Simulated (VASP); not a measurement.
# CoTc under changes of volume

One of the cells (12.898 Å³/atom); the others are scaled copies at fixed shape and fractional positions:

```xyz
2
Lattice="2.6759 0.0000 0.0000 -1.3379 2.3174 0.0000 0.0000 0.0000 4.1600" Properties=species:S:1:pos:R:3 pbc="T T T"
Tc    0.0000    1.5449    2.0800
Co    0.0000    0.0000    0.0000
```

The cell comes from a database or a generator and needn't be the stable form of this composition.

| Item | Value |
| --- | --- |
| Program | VASP 6.6.1 |
| Functional | PBE |
| Potentials or basis | VASP PAW PBE potentials, release 64 (Tc_pv, Co) |
| Cutoff | 520 eV |
| k mesh | 11 × 11 × 7 |
| Occupations | fermi-dirac, width 0.05 eV |
| Spin | collinear spin, ferromagnetic start |
| Starting moments | [0.0, 2.0] μB |

| volume (Å³/atom) | energy over the lowest point (meV/atom) | pressure (GPa) | moment (μB per cell) |
| --- | --- | --- | --- |
| 11.887 | 25.57 | 14.7 | 0.12 |
| 12.140 | 7.73 | 7.9 | 0.17 |
| 12.393 | 0.00 | 1.9 | 0.26 |
| 12.898 | ? | ? | ? |
| 13.151 | 25.60 | -11.9 | 0.56 |
| 13.404 | 47.18 | -15.4 | 0.63 |

Problem. What does the run at 12.898 Å³/atom give?

Solution. Energy over the lowest point 10.04 meV/atom; pressure -7.9 GPa; moment 0.46 μB per cell.

Worked out: A Birch-Murnaghan fit of order 3 (a polynomial in V^(-2/3)) to the other rows has its minimum at 12.48 Å³/atom with B0 = V·E''(V) = 263 GPa and B' = 5.5 at fixed shape and positions, which overstates the stiffness. It gives 9.96 meV/atom at 12.898 Å³/atom, against the run's 10.04, and -dE/dV = -7.9 GPa, against -7.9. A parabola through the other rows of the moment, of slope 0.375 μB per Å³/atom there, gives 0.44 μB, against the run's 0.46.

Energies are extrapolated to zero smearing.

Time and hardware: 6 timed runs behind this (PBE equation of state; inputs of 2 atoms) took 42 to 53 s of wall time each (median 47 s), on one MPI rank of Intel Xeon 6975P-C (Granite Rapids). Launch command: `mpirun -np 1 vasp_std > vasp.out`. The hosts were shared with other jobs.
